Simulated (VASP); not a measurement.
# Re2B (I4/mcm) in VASP: relaxation of cell and atoms with r2SCAN

Aim: the relaxation of cell and atoms of Re2B with r2SCAN.

All numbers are computed with VASP 6.6.1; they aren't measurements. Logs are shortened: lines on timing, memory, paths and dates and some standing lists are left out, and cuts for length are marked.

## 1. The cell of the first run

The structure is tetragonal, space group I4/mcm (No. 140). Conventional cell: a = 5.356 Å, b = 5.356 Å, c = 4.587 Å, α = 90.00°, β = 90.00°, γ = 90.00°. Within 3.0 Å of B (site symmetry 422) lie 2 B at 2.29 Å and 8 Re at 2.30 Å. Within 3.0 Å of Re (site symmetry m2m) lie 4 B at 2.30 Å and 11 Re at 2.57 to 2.93 Å.

## 2. Relaxation of cell and atoms, r2SCAN

File POSCAR:

```
Re2B
1.0
   -2.6779932891      2.6779932891      2.2933375467
    2.6779932891     -2.6779932891      2.2933375467
    2.6779932891      2.6779932891     -2.2933375467
B Re
2 4
Direct
    0.2500000000      0.2500000000      0.0000000000
    0.7500000000      0.7500000000      0.0000000000
    0.6699374032      0.1699374032      0.8398748064
    0.1699374032      0.3300625968      0.5000000000
    0.3300625968      0.8300625968      0.1601251936
    0.8300625968      0.6699374032      0.5000000000
```

File INCAR.step1:

```
PREC = Accurate ; ENCUT = 600
ISMEAR = 0 ; SIGMA = 0.1
LREAL = F ; LASPH = T
NELM = 100 ; GGA = PE
ALGO = Normal ; EDIFF = 1E-4
LWAVE = T ; LCHARG = F
```

File INCAR.step2:

```
PREC = Accurate ; ENCUT = 600
EDIFF = 1E-6 ; ISMEAR = 0
SIGMA = 0.1 ; LREAL = F
LASPH = T ; NELM = 100
ALGO = Normal ; ISIF = 3
LWAVE = F ; LCHARG = F
METAGGA = R2SCAN ; LMIXTAU = T
IBRION = 2 ; NSW = 80
EDIFFG = -0.05 ; ISTART = 1
```

File KPOINTS:

```
regular mesh
0
Gamma
  6 6 6
```

Potentials or basis: VASP PAW PBE potentials, release 64 (B, Re).

The run is started by

```sh
> cat potpaw_PBE.64/B/POTCAR potpaw_PBE.64/Re/POTCAR > POTCAR
> cp INCAR.step1 INCAR
> mpirun -np 1 vasp_std > vasp.out
> cp INCAR.step2 INCAR
> mpirun -np 1 vasp_std > vasp.out
```

OUTCAR:

```text
PREC = Accurate
   ENCUT = 600
   EDIFF = 1E-6
   ISMEAR = 0
   LREAL = F
   LASPH = T
   NELM = 100
   ISIF = 3
   METAGGA = R2SCAN
   IBRION = 2
   NSW = 80
   EDIFFG = -0.05
   ISTART = 1

 ion  position               nearest neighbor table
   1  0.250  0.250  0.000-   5 2.30   3 2.30   4 2.30   4 2.30   6 2.30   6 2.30   5 2.30   3 2.30

   2  0.750  0.750  0.000-   5 2.30   3 2.30   6 2.30   6 2.30   4 2.30   4 2.30   3 2.30   5 2.30

   3  0.670  0.170  0.840-   1 2.30   2 2.30   1 2.30   2 2.30   5 2.57   5 2.59   5 2.59   6 2.81
                             4 2.81   4 2.81   6 2.81   6 2.93   4 2.93   4 2.93   6 2.93
   4  0.170  0.330  0.500-   2 2.30   1 2.30   1 2.30   2 2.30   6 2.57   6 2.59   6 2.59   3 2.81
                             5 2.81   5 2.81   3 2.81   3 2.93   5 2.93   3 2.93   5 2.93
   5  0.330  0.830  0.160-   1 2.30   2 2.30   1 2.30   2 2.30   3 2.57   3 2.59   3 2.59   6 2.81
                             4 2.81   6 2.81   4 2.81   4 2.93   6 2.93   6 2.93   4 2.93
   6  0.830  0.670  0.500-   1 2.30   2 2.30   2 2.30   1 2.30   4 2.57   4 2.59   4 2.59   5 2.81
                             3 2.81   3 2.81   5 2.81   5 2.93   3 2.93   3 2.93   5 2.93

  LATTYP: Found a body centered tetragonal cell.
 ALAT       =     5.3559865782
 C/A-ratio  =     0.8563641873

  Lattice vectors:

 A1 = (  -2.6779932891,   2.6779932891,   2.2933375467)
 A2 = (   2.6779932891,  -2.6779932891,   2.2933375467)
 A3 = (   2.6779932891,   2.6779932891,  -2.2933375467)

Analysis of symmetry for initial positions (statically):
=====================================================================
 Subroutine PRICEL returns:
 Original cell was already a primitive cell.

 Routine SETGRP: Setting up the symmetry group for a
 body centered tetragonal supercell.

 Subroutine GETGRP returns: Found 16 space group operations
 (whereof  8 operations were pure point group operations)
 out of a pool of 16 trial point group operations.

The static configuration has the point symmetry C_4h.
 The point group associated with its full space group is D_4h.

Analysis of symmetry for dynamics (positions and initial velocities):
=====================================================================
 Subroutine PRICEL returns:
 Original cell was already a primitive cell.

 Routine SETGRP: Setting up the symmetry group for a
 body centered tetragonal supercell.

 Subroutine GETGRP returns: Found 16 space group operations
 (whereof  8 operations were pure point group operations)
 out of a pool of 16 trial point group operations.

The dynamic configuration has the point symmetry C_4h.
 The point group associated with its full space group is D_4h.

 Subroutine INISYM returns: Found 16 space group operations
 (whereof  8 operations are pure point group operations),
 and found     1 'primitive' translations

----------------------------------------------------------------------------------------

                                     Primitive cell

  volume of cell :      65.7880

  direct lattice vectors                    reciprocal lattice vectors
    -2.677993289  2.677993289  2.293337547     0.000000000  0.186706965  0.218022855
     2.677993289 -2.677993289  2.293337547     0.186706965  0.000000000  0.218022855
     2.677993289  2.677993289 -2.293337547     0.186706965  0.186706965  0.000000000

  length of vectors
     4.427492882  4.427492882  4.427492882     0.287042604  0.287042604  0.264043522

  position of ions in fractional coordinates (direct lattice)
     0.250000000  0.250000000  0.000000000
     0.750000000  0.750000000  0.000000000
     0.669937403  0.169937403  0.839874806
     0.169937403  0.330062597  0.500000000
     0.330062597  0.830062597  0.160125194
     0.830062597  0.669937403  0.500000000

  ion indices of the primitive-cell ions
   primitive index   ion index
                 1           1
                 2           2
                 3           3
                 4           4
                 5           5
                 6           6

----------------------------------------------------------------------------------------

 KPOINTS: regular mesh

Automatic generation of k-mesh.
 Grid dimensions read from file:
 generate k-points for:    6    6    6

 Generating k-lattice:

  Cartesian coordinates                     Fractional coordinates (reciprocal lattice)
     0.000000000  0.031117828  0.036337143     0.166666667  0.000000000  0.000000000
     0.031117828  0.000000000  0.036337143     0.000000000  0.166666667  0.000000000
     0.031117828  0.031117828  0.000000000     0.000000000  0.000000000  0.166666667

  Length of vectors
     0.047840434  0.047840434  0.044007254

  Shift w.r.t. Gamma in fractional coordinates (k-lattice)
     0.000000000  0.000000000  0.000000000

 Subroutine IBZKPT returns following result:
 ===========================================

 Found     30 irreducible k-points:

 Following reciprocal coordinates:
            Coordinates               Weight
  0.000000  0.000000  0.000000      1.000000
  0.166667  0.000000 -0.000000      8.000000
  0.333333  0.000000 -0.000000      8.000000
  0.500000  0.000000 -0.000000      4.000000
  0.166667  0.166667 -0.000000      8.000000
  0.333333  0.166667 -0.000000     16.000000
[... 16 lines left out ...]
 -0.333333 -0.333333  0.166667      8.000000
 -0.166667 -0.333333  0.166667      8.000000
 [... further k-points ...]
   k-points           NKPTS =     30   k-points in BZ     NKDIM =     30   number of bands    NBANDS=     21
   number of dos      NEDOS =    301   number of ions     NIONS =      6
   total plane-waves  NPLWV =  46656
   dimension x,y,z NGX =    36 NGY =   36 NGZ =   36
   dimension x,y,z NGXF=    72 NGYF=   72 NGZF=   72
   ions per type =               2   4
   NGX,Y,Z   is equivalent  to a cutoff of  13.52, 13.52, 13.52 a.u.
   NGXF,Y,Z  is equivalent  to a cutoff of  27.03, 27.03, 27.03 a.u.
 SYSTEM =  unknown system
   PREC   = accura    normal or accurate (medium, high low for compatibility)
   ISTART =      1    job   : 0-new  1-cont  2-samecut
   ICHARG =      0    charge: 1-file 2-atom 10-const
   ISPIN  =      1    spin polarized calculation?
   LNONCOLLINEAR =      F non collinear calculations
   LSORBIT =      F    spin-orbit coupling
   LASPH  =      T    aspherical Exc in radial PAW
   ENCUT  =  600.0 eV  44.10 Ry    6.64 a.u.   8.84  8.84  8.84*2*pi/ulx,y,z
   NELM   =    100;   NELMIN=  2; NELMDL=  0     # of ELM steps
   EDIFF  = 0.1E-05   stopping-criterion for ELM
   LREAL  =      F    real-space projection
   EDIFFG = -.5E-01   stopping-criterion for IOM
   NSW    =     80    number of steps for IOM
   IBRION =      2    ionic relax: 0-MD 1-quasi-New 2-CG
   NFREE  =      1    steps in history (QN), initial steepest desc. (CG)
   ISIF   =      3    stress and relaxation
   ISYM   =      2    0-nonsym 1-usesym 2-fastsym
   POTIM  = 0.5000    time-step for ionic-motion
   TEBEG  =    0.0;   TEEND  =   0.0 temperature during run
   PSTRESS=    0.0 pullay stress
   NELECT =      34.0000    total number of electrons
   NUPDOWN=      -1.0000    fix difference up-down
   EMIN   =  10.00;   EMAX   =-10.00  energy-range for DOS
   EFERMI =   0.00;   METHOD = LEGACY
   ISMEAR =     0;   SIGMA  =   0.10  broadening in eV -4-tet -1-fermi 0-gaus
   EFERMI_NEDOS =   21; number of points for ismear=-14 and -15
   IALGO  =     38    algorithm
   IMIX   =      4    mixing-type and parameters
     AMIX     =   0.40;   BMIX     =  1.00
     AMIX_MAG =   1.60;   BMIX_MAG =  1.00
  volume/ion in A,a.u.               =      10.96        73.99
  Fermi-wavevector in a.u.,A,eV,Ry     =   1.313768  2.482662 23.483486  1.725987
  Thomas-Fermi vector in A             =   2.444068
   LORBIT       =      0    0 simple, 1 ext, 2 COOP (PROOUT), +10 PAW based schemes
   METAGGA = R2SCAN    functional components
   LHFCALC =     F    Hartree Fock is set to
   AEXX    =    0.0000 exact exchange contribution
   IVDW    =     0    specifies the selected vdW correction
   LEPSILON=     F    determine dielectric tensor
   LRPA    =     F    only Hartree local field effects (RPA)
 conjugate gradient relaxation of ions
 non-spin polarized calculation
 Gauss-broadening in eV      SIGMA  =   0.10
  energy-cutoff  :      600.00
  volume of cell :       65.79
 maximum number of plane-waves:      2206
   NGX = 17   NGY = 17   NGZ = 17

--------------------------------------- Ionic step        1  -------------------------------------------

 number of electron      34.0000001 magnetization

 Free energy of the ion-electron system (eV)
  ---------------------------------------------------
  ext. energy  EPLUGINS =         0.00000000
  ---------------------------------------------------
  free energy    TOTEN  =      -225.33646155 eV

  energy without entropy =     -225.32611462  energy(sigma->0) =     -225.33128809

------------------------ aborting loop because EDIFF is reached ----------------------------------------

  FORCE on cell =-STRESS in cart. coord.  units (eV):
  Direction    XX          YY          ZZ          XY          YZ          ZX
  --------------------------------------------------------------------------------------
  -------------------------------------------------------------------------------------
  Total       10.2205679     10.2205679      8.4192097      0.0000000      0.0000000      0.0000000
  in kB      248.9078929    248.9078929    205.0382881      0.0000000      0.0000000      0.0000000
  external PRESSURE =     234.2846913 kB  Pullay stress =       0.0000000 kB
[... 101 lines left out ...]
  FREE ENERGIE OF THE ION-ELECTRON SYSTEM (eV)
  ---------------------------------------------------
  free  energy   TOTEN  =      -225.5955028402 eV

  energy  without entropy=     -225.5845003617  energy(sigma->0) =     -225.59000160

[... ionic steps 4 to 8 ...]

--------------------------------------- Ionic step        9  -------------------------------------------

 number of electron      34.0000000 magnetization

------------------------ aborting loop because EDIFF is reached ----------------------------------------

  FORCE on cell =-STRESS in cart. coord.  units (eV):
  Direction    XX          YY          ZZ          XY          YZ          ZX
  --------------------------------------------------------------------------------------
  -------------------------------------------------------------------------------------
  Total        0.7324249      0.7324249      0.0809096      0.0000000      0.0000000      0.0000000
  in kB       17.0151064     17.0151064      1.8796264      0.0000000      0.0000000      0.0000000
  external PRESSURE =      11.9699464 kB  Pullay stress =       0.0000000 kB
[... 65 lines left out ...]
  energy  without entropy=     -225.6123512468  energy(sigma->0) =     -225.61821385

--------------------------------------- Ionic step       11  -------------------------------------------

 number of electron      34.0000000 magnetization

 Free energy of the ion-electron system (eV)
  ---------------------------------------------------
  ext. energy  EPLUGINS =         0.00000000
  ---------------------------------------------------
  free energy    TOTEN  =      -225.63418935 eV

  energy without entropy =     -225.62334870  energy(sigma->0) =     -225.62876902

 E-fermi :   9.1745     XC(G=0): -14.9682

 val. band max:        9.1743374676   @ k =   0.5000   0.5000   0.3333
 cond. band min:       9.2451219302   @ k =   0.3333   0.0000  -0.0000
 fundamental gap:      0.0707844626
 Fermi energy:         9.1744601400

 k-point     1 :       0.0000    0.0000    0.0000
  band No.  band energies     occupation
      1      -4.9149      2.00000
      2      -0.3416      2.00000
      3       1.7503      2.00000
      4       2.9107      2.00000
      5       2.9107      2.00000
      6       3.3371      2.00000
[... 550 lines left out ...]
      5       2.0259      2.00000
      6       3.3604      2.00000
[... 13 lines left out ...]
     20      10.3249      0.00000
     21      10.6121      0.00000

 [... further k-points ...]
[... 5 lines left out ...]
  --------------------------------------------------------------------------------------
  -------------------------------------------------------------------------------------
  Total       -0.0160655     -0.0160655     -0.2705095      0.0000000      0.0000000      0.0000000
  in kB       -0.3719390     -0.3719390     -6.2626756      0.0000000      0.0000000      0.0000000
  external PRESSURE =      -2.3355179 kB  Pullay stress =       0.0000000 kB
[... 21 lines left out ...]
  FREE ENERGIE OF THE ION-ELECTRON SYSTEM (eV)
  ---------------------------------------------------
  free  energy   TOTEN  =      -225.6341893452 eV

  energy  without entropy=     -225.6233487030  energy(sigma->0) =     -225.62876902

 reached required accuracy - stopping structural energy minimisation
```

Wall time 12 min (1 thread of Intel Xeon 6975P-C (Granite Rapids), shared host); peak memory 0.26 GiB.

What came out:

```yaml
Free_energy: -225.6342 eV
Relaxed_volume: 11.53 Å³/atom
Relaxed_cell: a = 4.513 Å, b = 4.513 Å, c = 4.513 Å, α = 104.82°, β = 104.82°, γ = 119.23°
Space_group_after_relaxing_to_0.1_Å: I4/mcm (No. 140)
Energy_gained_by_relaxing: 49.6 meV/atom
Ionic_steps: 11
Pressure_after_relaxing: -0.2 GPa
Largest_force_after_relaxing: 0.041 eV/Å
Band_gap_on_the_k_mesh: zero (bands 17 and 18 overlap by 1.60 eV)
```

Forces in eV/Å, atoms in the order of the input:
```
B    0.000  0.000  0.000
B    0.000  0.000  0.000
Re   0.029  0.029  0.000
Re  -0.029  0.029  0.000
Re  -0.029 -0.029  0.000
Re   0.029 -0.029  0.000
```

The path:
| step | energy change (eV) | largest force (eV/Å) | pressure (GPa) | volume (Å³) |
| --- | --- | --- | --- | --- |
| 1 | 0.0000 | 0.6274 | 23.43 | 65.79 |
| 2 | 1.9987 | 0.0527 | -47.69 | 82.26 |
| 3 | -0.2590 | 0.3181 | -2.16 | 69.61 |
| 4 | -0.2605 | 0.3329 | -0.69 | 69.36 |
| 5 | -0.2605 | 0.3381 | -0.24 | 69.28 |
| 6 | -0.2835 | 0.1767 | 0.21 | 69.16 |
| 7 | -0.2956 | 0.0069 | 0.97 | 69.01 |
| 8 | -0.2961 | 0.1055 | 1.36 | 68.94 |
| 9 | -0.2964 | 0.0627 | 1.20 | 68.97 |
| 10 | -0.2876 | 0.0284 | -3.99 | 69.86 |
| 11 | -0.2977 | 0.0406 | -0.23 | 69.20 |

Final structure:
```
B Re
1.0
    -2.75303    2.75303    2.28271
     2.75303   -2.75303    2.28271
     2.75303    2.75303   -2.28271
B Re
2 4
Cartesian
  0.0000 0.0000 1.1414
  0.0000 0.0000 3.4241
  0.9054 3.6584 0.0000
  1.8477 0.9054 0.0000
  1.8477 -0.9054 2.2827
  0.9054 1.8477 2.2827
```

Caveat: the PAW data sets were made with another functional, which shifts forces and pressure a little; spin-orbit coupling is left out, which moves the levels of the heavy elements; the relaxation stopped at a loose force limit of 0.05 eV/Å, so its end isn't a converged minimum. Zero-point motion and thermal expansion aren't in these numbers.

The gap in the log of VASP goes by the Fermi energy; the results here count the filled bands.